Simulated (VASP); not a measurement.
# MoRh (P-6m2) in VASP: further runs

Runs on MoRh. Level: PBEsol. Tasks: single point.

Everything below comes from runs of VASP 6.6.1. Logs are shortened: lines on timing, memory, paths and dates and some standing lists are left out, and cuts for length are marked.

## 1. The structure

Symmetry: P-6m2, No. 187, hexagonal system. Conventional cell: a = 2.795 Å, b = 2.795 Å, c = 4.437 Å, α = 90.00°, β = 90.00°, γ = 120.00°. Mo (site symmetry -6m2) has 6 Rh at 2.74 Å and 6 Mo at 2.80 Å as nearest neighbours. Around Rh (site symmetry -6m2) lie 6 Mo at 2.74 Å and 6 Rh at 2.80 Å.

The cell comes from a database or a generator and needn't be the stable form of this composition.

## 2. Single point, PBEsol

The input, INCAR:

```
SYSTEM = MoRh
PREC     = Accurate       ! precision mode
ENCUT    = 520            ! plane-wave cutoff, eV
EDIFF    = 1E-6           ! SCF threshold, eV
ISMEAR   = 1              ! smearing method
SIGMA    = 0.2            ! smearing width, eV
LREAL    = .False.        ! projectors in reciprocal space
LASPH    = .True.         ! aspherical terms in the spheres
NELM     = 80             ! most SCF steps
ALGO     = Normal         ! electronic algorithm
ISIF     = 2              ! what is computed and relaxed
LWAVE    = .False.        ! write WAVECAR
LCHARG   = .False.        ! write CHGCAR
GGA      = PS             ! functional
NBANDS   = 22             ! bands
```

The input, KPOINTS:

```
Automatic mesh
0
Gamma
  9 9 5
  0 0 0
```

The input, POSCAR:

```
MoRh
1.0
    2.7954330000      0.0000000000      0.0000000000
   -1.3977160000      2.4209160000      0.0000000000
    0.0000000000      0.0000000000      4.4373670000
Mo Rh
1 1
Direct
    0.0000000000      0.0000000000      0.5000000000
    0.3333333333      0.6666666667      0.0000000000
```

Potentials or basis: VASP PAW PBE potentials, release 64 (Mo_sv, Rh_pv).

Command:

```
cat potpaw_PBE.64/Mo_sv/POTCAR potpaw_PBE.64/Rh_pv/POTCAR > POTCAR
mpirun -np 1 vasp_std > vasp.out
```

OUTCAR:

```text
SYSTEM = MoRh
   PREC = Accurate
   ENCUT = 520
   EDIFF = 1E-6
   ISMEAR = 1
   LREAL = .False.
   LASPH = .True.
   NELM = 80
   ISIF = 2
   GGA = PS

 ion  position               nearest neighbor table
   1  0.000  0.000  0.500-   2 2.74   2 2.74   2 2.74   2 2.74   2 2.74   2 2.74
   2  0.333  0.667  0.000-   1 2.74   1 2.74   1 2.74   1 2.74   1 2.74   1 2.74

  LATTYP: Found a hexagonal cell.
 ALAT       =     2.7954330000
 C/A-ratio  =     1.5873630311

  Lattice vectors:

 A1 = (   2.7954330000,   0.0000000000,   0.0000000000)
 A2 = (  -1.3977160000,   2.4209160000,   0.0000000000)
 A3 = (   0.0000000000,   0.0000000000,   4.4373670000)

Analysis of symmetry for initial positions (statically):
=====================================================================
 Subroutine PRICEL returns:
 Original cell was already a primitive cell.

 Routine SETGRP: Setting up the symmetry group for a
 hexagonal supercell.

 Subroutine GETGRP returns: Found 12 space group operations
 (whereof 12 operations were pure point group operations)
 out of a pool of 24 trial point group operations.

The static configuration has the point symmetry D_3h.

Analysis of symmetry for dynamics (positions and initial velocities):
=====================================================================
 Subroutine PRICEL returns:
 Original cell was already a primitive cell.

 Routine SETGRP: Setting up the symmetry group for a
 hexagonal supercell.

 Subroutine GETGRP returns: Found 12 space group operations
 (whereof 12 operations were pure point group operations)
 out of a pool of 24 trial point group operations.

The dynamic configuration has the point symmetry D_3h.

 Subroutine INISYM returns: Found 12 space group operations
 (whereof 12 operations are pure point group operations),
 and found     1 'primitive' translations

----------------------------------------------------------------------------------------

                                     Primitive cell

  volume of cell :      30.0299

  direct lattice vectors                    reciprocal lattice vectors
     2.795433000  0.000000000  0.000000000     0.357726334  0.206533321  0.000000000
    -1.397716000  2.420916000  0.000000000     0.000000000  0.413066790  0.000000000
     0.000000000  0.000000000  4.437367000     0.000000000  0.000000000  0.225358867

  length of vectors
     2.795433000  2.795432756  4.437367000     0.413066754  0.413066790  0.225358867

  position of ions in fractional coordinates (direct lattice)
     0.000000000  0.000000000  0.500000000
     0.333333333  0.666666667  0.000000000

  ion indices of the primitive-cell ions
   primitive index   ion index
                 1           1
                 2           2

----------------------------------------------------------------------------------------

 KPOINTS: Automatic mesh

Automatic generation of k-mesh.
 Grid dimensions read from file:
 generate k-points for:    9    9    5

 Generating k-lattice:

  Cartesian coordinates                     Fractional coordinates (reciprocal lattice)
     0.039747370  0.022948147  0.000000000     0.111111111  0.000000000  0.000000000
     0.000000000  0.045896310  0.000000000     0.000000000  0.111111111  0.000000000
     0.000000000  0.000000000  0.045071773     0.000000000  0.000000000  0.200000000

  Length of vectors
     0.045896306  0.045896310  0.045071773

  Shift w.r.t. Gamma in fractional coordinates (k-lattice)
     0.000000000  0.000000000  0.000000000

 Subroutine IBZKPT returns following result:
 ===========================================

 Found     36 irreducible k-points:

 Following reciprocal coordinates:
            Coordinates               Weight
  0.000000  0.000000  0.000000      1.000000
  0.111111 -0.000000  0.000000      6.000000
  0.222222  0.000000  0.000000      6.000000
  0.333333  0.000000  0.000000      6.000000
  0.444444  0.000000  0.000000      6.000000
  0.111111  0.111111  0.000000      6.000000
[... 16 lines left out ...]
  0.333333  0.222222  0.200000     24.000000
  0.333333  0.333333  0.200000      4.000000
 [... further k-points ...]
   k-points           NKPTS =     36   k-points in BZ     NKDIM =     36   number of bands    NBANDS=     22
   number of dos      NEDOS =    301   number of ions     NIONS =      2
   total plane-waves  NPLWV =  20736
   dimension x,y,z NGX =    24 NGY =   24 NGZ =   36
   dimension x,y,z NGXF=    48 NGYF=   48 NGZF=   72
   ions per type =               1   1
   NGX,Y,Z   is equivalent  to a cutoff of  14.27, 14.27, 13.49 a.u.
   NGXF,Y,Z  is equivalent  to a cutoff of  28.55, 28.55, 26.97 a.u.
 SYSTEM =  MoRh
   PREC   = accura    normal or accurate (medium, high low for compatibility)
   ISTART =      0    job   : 0-new  1-cont  2-samecut
   ICHARG =      2    charge: 1-file 2-atom 10-const
   ISPIN  =      1    spin polarized calculation?
   LNONCOLLINEAR =      F non collinear calculations
   LSORBIT =      F    spin-orbit coupling
   LASPH  =      T    aspherical Exc in radial PAW
   ENCUT  =  520.0 eV  38.22 Ry    6.18 a.u.   5.20  5.20  8.25*2*pi/ulx,y,z
   NELM   =     80;   NELMIN=  2; NELMDL= -5     # of ELM steps
   EDIFF  = 0.1E-05   stopping-criterion for ELM
   LREAL  =      F    real-space projection
   EDIFFG = 0.1E-04   stopping-criterion for IOM
   NSW    =      0    number of steps for IOM
   IBRION =     -1    ionic relax: 0-MD 1-quasi-New 2-CG
   NFREE  =      0    steps in history (QN), initial steepest desc. (CG)
   ISIF   =      2    stress and relaxation
   ISYM   =      2    0-nonsym 1-usesym 2-fastsym
   POTIM  = 0.5000    time-step for ionic-motion
   TEBEG  =    0.0;   TEEND  =   0.0 temperature during run
   PSTRESS=    0.0 pullay stress
   NELECT =      29.0000    total number of electrons
   NUPDOWN=      -1.0000    fix difference up-down
   EMIN   =  10.00;   EMAX   =-10.00  energy-range for DOS
   EFERMI =   0.00;   METHOD = LEGACY
   ISMEAR =     1;   SIGMA  =   0.20  broadening in eV -4-tet -1-fermi 0-gaus
   EFERMI_NEDOS =   21; number of points for ismear=-14 and -15
   IALGO  =     38    algorithm
   IMIX   =      4    mixing-type and parameters
     AMIX     =   0.40;   BMIX     =  1.00
     AMIX_MAG =   1.60;   BMIX_MAG =  1.00
  volume/ion in A,a.u.               =      15.01       101.33
  Fermi-wavevector in a.u.,A,eV,Ry     =   1.618165  3.057888 35.626279  2.618458
  Thomas-Fermi vector in A             =   2.712472
   LORBIT       =      0    0 simple, 1 ext, 2 COOP (PROOUT), +10 PAW based schemes
   GGA     = PS    functional components
   LHFCALC =     F    Hartree Fock is set to
   AEXX    =    0.0000 exact exchange contribution
   IVDW    =     0    specifies the selected vdW correction
   LEPSILON=     F    determine dielectric tensor
   LRPA    =     F    only Hartree local field effects (RPA)
 non-spin polarized calculation
 Methfessel and Paxton  Order N= 1 SIGMA  =   0.20
  energy-cutoff  :      520.00
  volume of cell :       30.03
 maximum number of plane-waves:       825
 NGX is ok and might be reduce to    24
   NGX = 11   NGY = 11   NGZ = 17

 number of electron      29.0000001 magnetization

 Free energy of the ion-electron system (eV)
  ---------------------------------------------------
  ext. energy  EPLUGINS =         0.00000000
  ---------------------------------------------------
  free energy    TOTEN  =       -20.08391988 eV

  energy without entropy =      -20.07900691  energy(sigma->0) =      -20.08228222

 E-fermi :  11.6638     XC(G=0): -13.7100

 val. band max:       11.5681158794   @ k =   0.3333   0.1111   0.4000
 cond. band min:      11.6742373814   @ k =   0.1111  -0.0000   0.2000
 fundamental gap:      0.1061215020
 Fermi energy:        11.6638144265

 k-point     1 :       0.0000    0.0000    0.0000
  band No.  band energies     occupation
      1     -49.2400      2.00000
      2     -34.9972      2.00000
      3     -34.6658      2.00000
      4     -34.6658      2.00000
      5     -23.4039      2.00000
      6     -22.6943      2.00000
[... 14 lines left out ...]
     21      25.5597      0.00000
     22      28.2433      0.00000

 k-point     2 :       0.1111   -0.0000    0.0000
  band No.  band energies     occupation
      1     -49.2202      2.00000
      2     -34.9898      2.00000
      3     -34.7106      2.00000
      4     -34.6767      2.00000
      5     -23.3877      2.00000
      6     -22.8310      2.00000
[... 14 lines left out ...]
     21      26.3832      0.00000
     22      28.7174      0.00000

 k-point     3 :       0.2222    0.0000    0.0000
  band No.  band energies     occupation
      1     -49.1697      2.00000
      2     -34.9713      2.00000
      3     -34.8232      2.00000
      4     -34.7042      2.00000
      5     -23.3465      2.00000
      6     -23.1683      2.00000
[... 14 lines left out ...]
     21      25.8733      0.00000
     22      28.0040      0.00000

 k-point     4 :       0.3333    0.0000    0.0000
  band No.  band energies     occupation
      1     -49.1118      2.00000
      2     -34.9501      2.00000
      3     -34.9496      2.00000
      4     -34.7354      2.00000
      5     -23.5382      2.00000
      6     -23.2991      2.00000
[... 14 lines left out ...]
     21      22.5691      0.00000
     22      25.9938      0.00000

 k-point     5 :       0.4444    0.0000    0.0000
  band No.  band energies     occupation
      1     -49.0735      2.00000
      2     -35.0311      2.00000
      3     -34.9363      2.00000
      4     -34.7557      2.00000
      5     -23.7724      2.00000
      6     -23.2678      2.00000
[... 417 lines left out ...]
 k-point    22 :       0.2222    0.2222    0.2000
  band No.  band energies     occupation
      1     -49.0861      2.00000
      2     -34.9579      2.00000
      3     -34.9407      2.00000
      4     -34.7985      2.00000
      5     -23.5518      2.00000
      6     -23.2772      2.00000
[... 14 lines left out ...]
     21      23.0430      0.00000
     22      24.9436      0.00000

 k-point    23 :       0.3333    0.2222    0.2000
  band No.  band energies     occupation
      1     -49.0566      2.00000
      2     -34.9867      2.00000
      3     -34.9313      2.00000
      4     -34.8484      2.00000
      5     -23.6343      2.00000
      6     -23.2503      2.00000
[... 14 lines left out ...]
     21      22.3980      0.00000
     22      24.4748      0.00000

 k-point    24 :       0.3333    0.3333    0.2000
  band No.  band energies     occupation
      1     -49.0464      2.00000
      2     -34.9331      2.00000
      3     -34.9299      2.00000
      4     -34.9281      2.00000
      5     -23.4766      2.00000
      6     -23.4685      2.00000
[... 14 lines left out ...]
     21      24.1319      0.00000
     22      24.5674      0.00000

 [... further k-points ...]
[... 5 lines left out ...]
  --------------------------------------------------------------------------------------
  -------------------------------------------------------------------------------------
  Total       -2.4907568     -2.4907568     -2.1124062     -0.0000005     -0.0000000      0.0000000
  in kB     -132.8886057   -132.8886065   -112.7025786     -0.0000274     -0.0000000      0.0000000
  external PRESSURE =    -126.1599303 kB  Pullay stress =       0.0000000 kB

 VOLUME and BASIS-vectors are now :
 -----------------------------------------------------------------------------
  energy-cutoff  :      520.00
  volume of cell :       30.03
      direct lattice vectors                 reciprocal lattice vectors
     2.795433000  0.000000000  0.000000000     0.357726334  0.206533321  0.000000000
    -1.397716000  2.420916000  0.000000000     0.000000000  0.413066790  0.000000000
     0.000000000  0.000000000  4.437367000     0.000000000  0.000000000  0.225358867

 POSITION                                       TOTAL-FORCE (eV/Angst)
 -----------------------------------------------------------------------------------
      0.00000      0.00000      2.21868         0.000000      0.000000      0.000000
      0.00000      1.61394      0.00000        -0.000000      0.000000      0.000000
 -----------------------------------------------------------------------------------
    total drift:                                0.000002     -0.000000     -0.000000

  FREE ENERGIE OF THE ION-ELECTRON SYSTEM (eV)
  ---------------------------------------------------
  free  energy   TOTEN  =       -20.0839198829 eV

  energy  without entropy=      -20.0790069058  energy(sigma->0) =      -20.08228222
```

Wall time 18 s (1 thread of Intel Xeon Platinum 8259CL at 2.50GHz (Skylake/Cascade Lake), shared host); peak memory 0.16 GiB.

What came out:

```yaml
Free_energy: -20.0839 eV
Pressure: -12.6 GPa
Band_gap_on_the_k_mesh: none (metal or under the smearing width)
```

Stress tensor (GPa, compression positive):
```
-13.29   0.00   0.00
  0.00 -13.29   0.00
  0.00   0.00 -11.27
```

Levels at points of the mesh, in eV from the Fermi level:
```csv
k point,band 11,band 12,band 13,band 14,band 15,band 16,band 17,band 18,band 19,band 20
"(0.00, 0.00, 0.00)",-2.58,-1.85,-1.44,-1.44,-0.55,-0.55,1.28,2.44,2.44,9.96
```

Caveat: the PAW data sets were made with another functional, which shifts forces and pressure a little.

## 3. Single point, PBEsol

INCAR, as its differences from that of step 2:

```diff
@@ -5,6 +5,6 @@
 ISMEAR   = 1              ! smearing method
-SIGMA    = 0.2            ! smearing width, eV
+SIGMA    = 0.1            ! smearing width, eV
 LREAL    = .False.        ! projectors in reciprocal space
 LASPH    = .True.         ! aspherical terms in the spheres
-NELM     = 80             ! most SCF steps
+NELM     = 60             ! most SCF steps
 ALGO     = Normal         ! electronic algorithm
```

KPOINTS is that of step 2.

POSCAR is that of step 2.

Potentials or basis: VASP PAW PBE potentials, release 64 (Mo_sv, Rh_pv).

Command:

```
cat potpaw_PBE.64/Mo_sv/POTCAR potpaw_PBE.64/Rh_pv/POTCAR > POTCAR
mpirun -np 1 vasp_std > vasp.out
```

It took 19 s on 1 thread of Intel Xeon Platinum 8259CL at 2.50GHz (Skylake/Cascade Lake), shared host; peak memory 0.16 GiB.

The run converged. Its results:

```yaml
Free_energy: -20.0812 eV
Pressure: -12.6 GPa
Band_gap_on_the_k_mesh: none (metal or under the smearing width)
```

Stress tensor (GPa, compression positive):
```
-13.13   0.00   0.00
  0.00 -13.13   0.00
  0.00   0.00 -11.61
```

Levels at points of the mesh, in eV from the Fermi level:
```tsv
k point	band 12	band 13	band 14	band 15	band 16	band 17	band 18	band 19
(0.00, 0.00, 0.00)	-1.86	-1.44	-1.44	-0.56	-0.56	1.27	2.42	2.42
```

Caveat: the PAW data sets were made with another functional, which shifts forces and pressure a little.
